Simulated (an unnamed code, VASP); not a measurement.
# Two plane-wave programs on KMgH3

```
K Mg H
1.0
     4.02500    0.00000    0.00000
     0.00000    4.02500    0.00000
     0.00000    0.00000    4.02500
K Mg H
1 1 3
Direct
  0.00000 0.00000 0.00000
  0.50000 0.42547 0.42547
  0.00000 0.50000 0.50000
  0.50000 0.00000 0.50000
  0.50000 0.50000 0.00000
```

Alike in both runs: task single point; functional LDA; k mesh 8 × 8 × 8; occupations gaussian, width 0.05 eV; no spin polarisation.

|  | VASP | unnamed code |
| --- | --- | --- |
| version | VASP 6.6.1 | unnamed code |
| potentials or method | VASP PAW LDA potentials, release 64 (K_sv, Mg, H) | scalar-relativistic, plane waves, PAW |
| plane-wave cutoff (eV) | 520 | 420 |
| valence electrons in the cell | 14 | 22 |

```tsv
	VASP	unnamed code	unnamed code less VASP
gap on the k mesh at the Fermi level (eV)	2.21	2.21	-0.001
least direct gap on the mesh (eV)	4.26	4.26	-0.004
pressure (GPa)	-0.7	-0.4	+0.23
largest component of the traceless stress (GPa)	2.36	2.34	-0.025
rms of the force components (eV/Å)	0.634	0.624	-0.0095
```

Atom by atom the forces differ by 0.010 eV/Å (rms over components). The two sets of potentials don't hold the same shells in valence.

Caveats: forces of over 1 eV/Å show positions far from the minimum, so gaps and moduli don't describe the material at rest. A k mesh can miss the band edges.
